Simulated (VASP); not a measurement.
# Bi2Te3 (R-3m) in VASP: single point with PBE

Aim: the single point of Bi2Te3 with PBE.

Everything below comes from runs of VASP 6.6.1. Logs are shortened: lines on timing, memory, paths and dates and some standing lists are left out, and cuts for length are marked.

### 1 The cell of the first run

The structure is trigonal, space group R-3m (No. 166). The conventional cell has a = 4.449 Å, b = 4.449 Å, c = 32.056 Å, α = 90.00°, β = 90.00°, γ = 120.00°. Within 4.1 Å of Bi (site symmetry 3m) lie 6 Te at 3.09 to 3.29 Å. Te (site symmetry -3m) has 6 Bi at 3.29 Å and 12 Te at 4.45 to 4.56 Å within 4.6 Å. Within 4.1 Å of Te (site symmetry 3m) lie 3 Bi at 3.09 Å and 3 Te at 4.06 Å.

### 2 Single point, PBE

Input file INCAR:

```
SYSTEM = Bi2Te3
  PREC = Accurate
  ENCUT = 520
  EDIFF = 1E-6
  ISMEAR = 0
  SIGMA = 0.01
  LREAL = .False.
  LASPH = .True.
  NELM = 100
  ALGO = Normal
  ISIF = 2
  LWAVE = .False.
  LCHARG = .False.
  GGA = PE
  NBANDS = 32
```

Input file KPOINTS:

```
Automatic mesh
0
Gamma
  9 9 9
  0 0 0
```

Input file POSCAR:

```
Bi2Te3
1.0
    2.2243064031      1.2842039006     10.6854819969
   -2.2243064031      1.2842039006     10.6854819969
    0.0000000000     -2.5684078012     10.6854819969
Bi Te
2 3
Direct
    0.3974018594      0.3974018594      0.3974018594
    0.6025981406      0.6025981406      0.6025981406
    1.0000000000      0.0000000000      0.0000000000
    0.2156560341      0.2156560341      0.2156560341
    0.7843439659      0.7843439659      0.7843439659
```

Potentials or basis: VASP PAW PBE potentials, release 64 (Bi_d, Te).

Started as:

```bash
$ cat potpaw_PBE.64/Bi_d/POTCAR potpaw_PBE.64/Te/POTCAR > POTCAR
$ mpirun -np 1 vasp_std > vasp.out
```

OUTCAR:

```text
SYSTEM = Bi2Te3
   PREC = Accurate
   ENCUT = 520
   EDIFF = 1E-6
   ISMEAR = 0
   LREAL = .False.
   LASPH = .True.
   NELM = 100
   ISIF = 2
   GGA = PE

 ion  position               nearest neighbor table
   1  0.397  0.397  0.397-   5 3.09   5 3.09   5 3.09   3 3.29   3 3.29   3 3.29
   2  0.603  0.603  0.603-   4 3.09   4 3.09   4 3.09   3 3.29   3 3.29   3 3.29
   3  0.000  0.000  0.000-   2 3.29   2 3.29   1 3.29   1 3.29   2 3.29   1 3.29
   4  0.216  0.216  0.216-   2 3.09   2 3.09   2 3.09
   5  0.784  0.784  0.784-   1 3.09   1 3.09   1 3.09

  LATTYP: Found a trigonal (rhomboedric) cell.
 ALAT       =    10.9898245727
 COS(alpha) =     0.9180709914

  Lattice vectors:

 A1 = (   2.2243064031,   1.2842039006,  10.6854819969)
 A2 = (  -2.2243064031,   1.2842039006,  10.6854819969)
 A3 = (   0.0000000000,  -2.5684078012,  10.6854819969)

Analysis of symmetry for initial positions (statically):
=====================================================================
 Subroutine PRICEL returns:
 Original cell was already a primitive cell.

 Routine SETGRP: Setting up the symmetry group for a
 trigonal (rhombohedral) supercell.

 Subroutine GETGRP returns: Found 12 space group operations
 (whereof 12 operations were pure point group operations)
 out of a pool of 12 trial point group operations.

The static configuration has the point symmetry D_3d.

Analysis of symmetry for dynamics (positions and initial velocities):
=====================================================================
 Subroutine PRICEL returns:
 Original cell was already a primitive cell.

 Routine SETGRP: Setting up the symmetry group for a
 trigonal (rhombohedral) supercell.

 Subroutine GETGRP returns: Found 12 space group operations
 (whereof 12 operations were pure point group operations)
 out of a pool of 12 trial point group operations.

The dynamic configuration has the point symmetry D_3d.

 Subroutine INISYM returns: Found 12 space group operations
 (whereof 12 operations are pure point group operations),
 and found     1 'primitive' translations

----------------------------------------------------------------------------------------

                                     Primitive cell

  volume of cell :     183.1361

  direct lattice vectors                    reciprocal lattice vectors
     2.224306403  1.284203901 10.685481997     0.224789174  0.129782090  0.031194974
[... 94 lines left out ...]
   EDIFFG = 0.1E-04   stopping-criterion for IOM
   NSW    =      0    number of steps for IOM
   IBRION =     -1    ionic relax: 0-MD 1-quasi-New 2-CG
   NFREE  =      0    steps in history (QN), initial steepest desc. (CG)
   ISIF   =      2    stress and relaxation
   ISYM   =      2    0-nonsym 1-usesym 2-fastsym
   POTIM  = 0.5000    time-step for ionic-motion
   TEBEG  =    0.0;   TEEND  =   0.0 temperature during run
   PSTRESS=    0.0 pullay stress
   NELECT =      48.0000    total number of electrons
   NUPDOWN=      -1.0000    fix difference up-down
   EMIN   =  10.00;   EMAX   =-10.00  energy-range for DOS
   EFERMI =   0.00;   METHOD = LEGACY
   ISMEAR =     0;   SIGMA  =   0.01  broadening in eV -4-tet -1-fermi 0-gaus
   EFERMI_NEDOS =   21; number of points for ismear=-14 and -15
   IALGO  =     38    algorithm
   IMIX   =      4    mixing-type and parameters
     AMIX     =   0.40;   BMIX     =  1.00
     AMIX_MAG =   1.60;   BMIX_MAG =  1.00
  volume/ion in A,a.u.               =      36.63       247.17
  Fermi-wavevector in a.u.,A,eV,Ry     =   1.047685  1.979837 14.934342  1.097643
  Thomas-Fermi vector in A             =   2.182575
   LORBIT       =      0    0 simple, 1 ext, 2 COOP (PROOUT), +10 PAW based schemes
   GGA     = PE    functional components
   LHFCALC =     F    Hartree Fock is set to
   AEXX    =    0.0000 exact exchange contribution
   IVDW    =     0    specifies the selected vdW correction
   LEPSILON=     F    determine dielectric tensor
   LRPA    =     F    only Hartree local field effects (RPA)
 non-spin polarized calculation
 Gauss-broadening in eV      SIGMA  =   0.01
  energy-cutoff  :      520.00
  volume of cell :      183.14
 maximum number of plane-waves:      4972
 NGX is ok and might be reduce to    84
   NGX = 41   NGY = 41   NGZ = 41

 number of electron      48.0000000 magnetization

 Free energy of the ion-electron system (eV)
  ---------------------------------------------------
  ext. energy  EPLUGINS =         0.00000000
  ---------------------------------------------------
  free energy    TOTEN  =       -18.40309501 eV

  energy without entropy =      -18.40309501  energy(sigma->0) =      -18.40309501

 E-fermi :   5.1352     XC(G=0):  -8.9312

 val. band max:        5.0413440502   @ k =   0.0000   0.0000   0.0000
 cond. band min:       5.5570188655   @ k =   0.0000   0.0000   0.0000
 fundamental gap:      0.5156748153
 Fermi energy:         5.1352418173

 k-point     1 :       0.0000    0.0000    0.0000
  band No.  band energies     occupation
      1     -17.8898      2.00000
      2     -17.8898      2.00000
      3     -17.8887      2.00000
      4     -17.8887      2.00000
      5     -17.8847      2.00000
      6     -17.8836      2.00000
[... 829 lines left out ...]
     31       9.7685      0.00000
     32      10.8452      0.00000

 [... further k-points ...]

------------------------ aborting loop because EDIFF is reached ----------------------------------------

  FORCE on cell =-STRESS in cart. coord.  units (eV):
  Direction    XX          YY          ZZ          XY          YZ          ZX
  --------------------------------------------------------------------------------------
  -------------------------------------------------------------------------------------
  Total       -0.0266312     -0.0266312     -0.0129878      0.0000000     -0.0000000      0.0000000
  in kB       -0.2329851     -0.2329851     -0.1136248      0.0000000     -0.0000000      0.0000000
  external PRESSURE =      -0.1931983 kB  Pullay stress =       0.0000000 kB

 VOLUME and BASIS-vectors are now :
 -----------------------------------------------------------------------------
  energy-cutoff  :      520.00
  volume of cell :      183.14
      direct lattice vectors                 reciprocal lattice vectors
     2.224306403  1.284203901 10.685481997     0.224789174  0.129782090  0.031194974
    -2.224306403  1.284203901 10.685481997    -0.224789174  0.129782090  0.031194974
     0.000000000 -2.568407801 10.685481997     0.000000000 -0.259564181  0.031194974

 POSITION                                       TOTAL-FORCE (eV/Angst)
 -----------------------------------------------------------------------------------
      0.00000      0.00000     12.73929         0.000000     -0.000000     -0.007951
      0.00000      0.00000     19.31715         0.000000      0.000000      0.007951
      0.00000      0.00000      0.00000         0.000000      0.000000      0.000000
      0.00000      0.00000      6.91317         0.000000     -0.000000     -0.009161
      0.00000      0.00000     25.14328         0.000000      0.000000      0.009161
 -----------------------------------------------------------------------------------
    total drift:                                0.000000      0.000000      0.000000

  FREE ENERGIE OF THE ION-ELECTRON SYSTEM (eV)
  ---------------------------------------------------
  free  energy   TOTEN  =       -18.4030950068 eV

  energy  without entropy=      -18.4030950068  energy(sigma->0) =      -18.40309501
```

Run time: 39 min. Hardware: 1 thread of AMD EPYC 9R45 (Zen 5), shared host; peak memory 1.2 GiB.

What came out:

```yaml
Free_energy: -18.4031 eV
Pressure: 0.0 GPa
Largest_force: 0.009 eV/Å
Band_gap_on_the_k_mesh: 0.52 eV
```

Forces in eV/Å, atoms in the order of the input:
```
Bi   0.000  0.000 -0.008
Bi   0.000  0.000  0.008
Te   0.000  0.000  0.000
Te   0.000  0.000 -0.009
Te   0.000  0.000  0.009
```

Caveat: spin-orbit coupling is left out, which moves the levels of the heavy elements. A k mesh can miss the band edges.
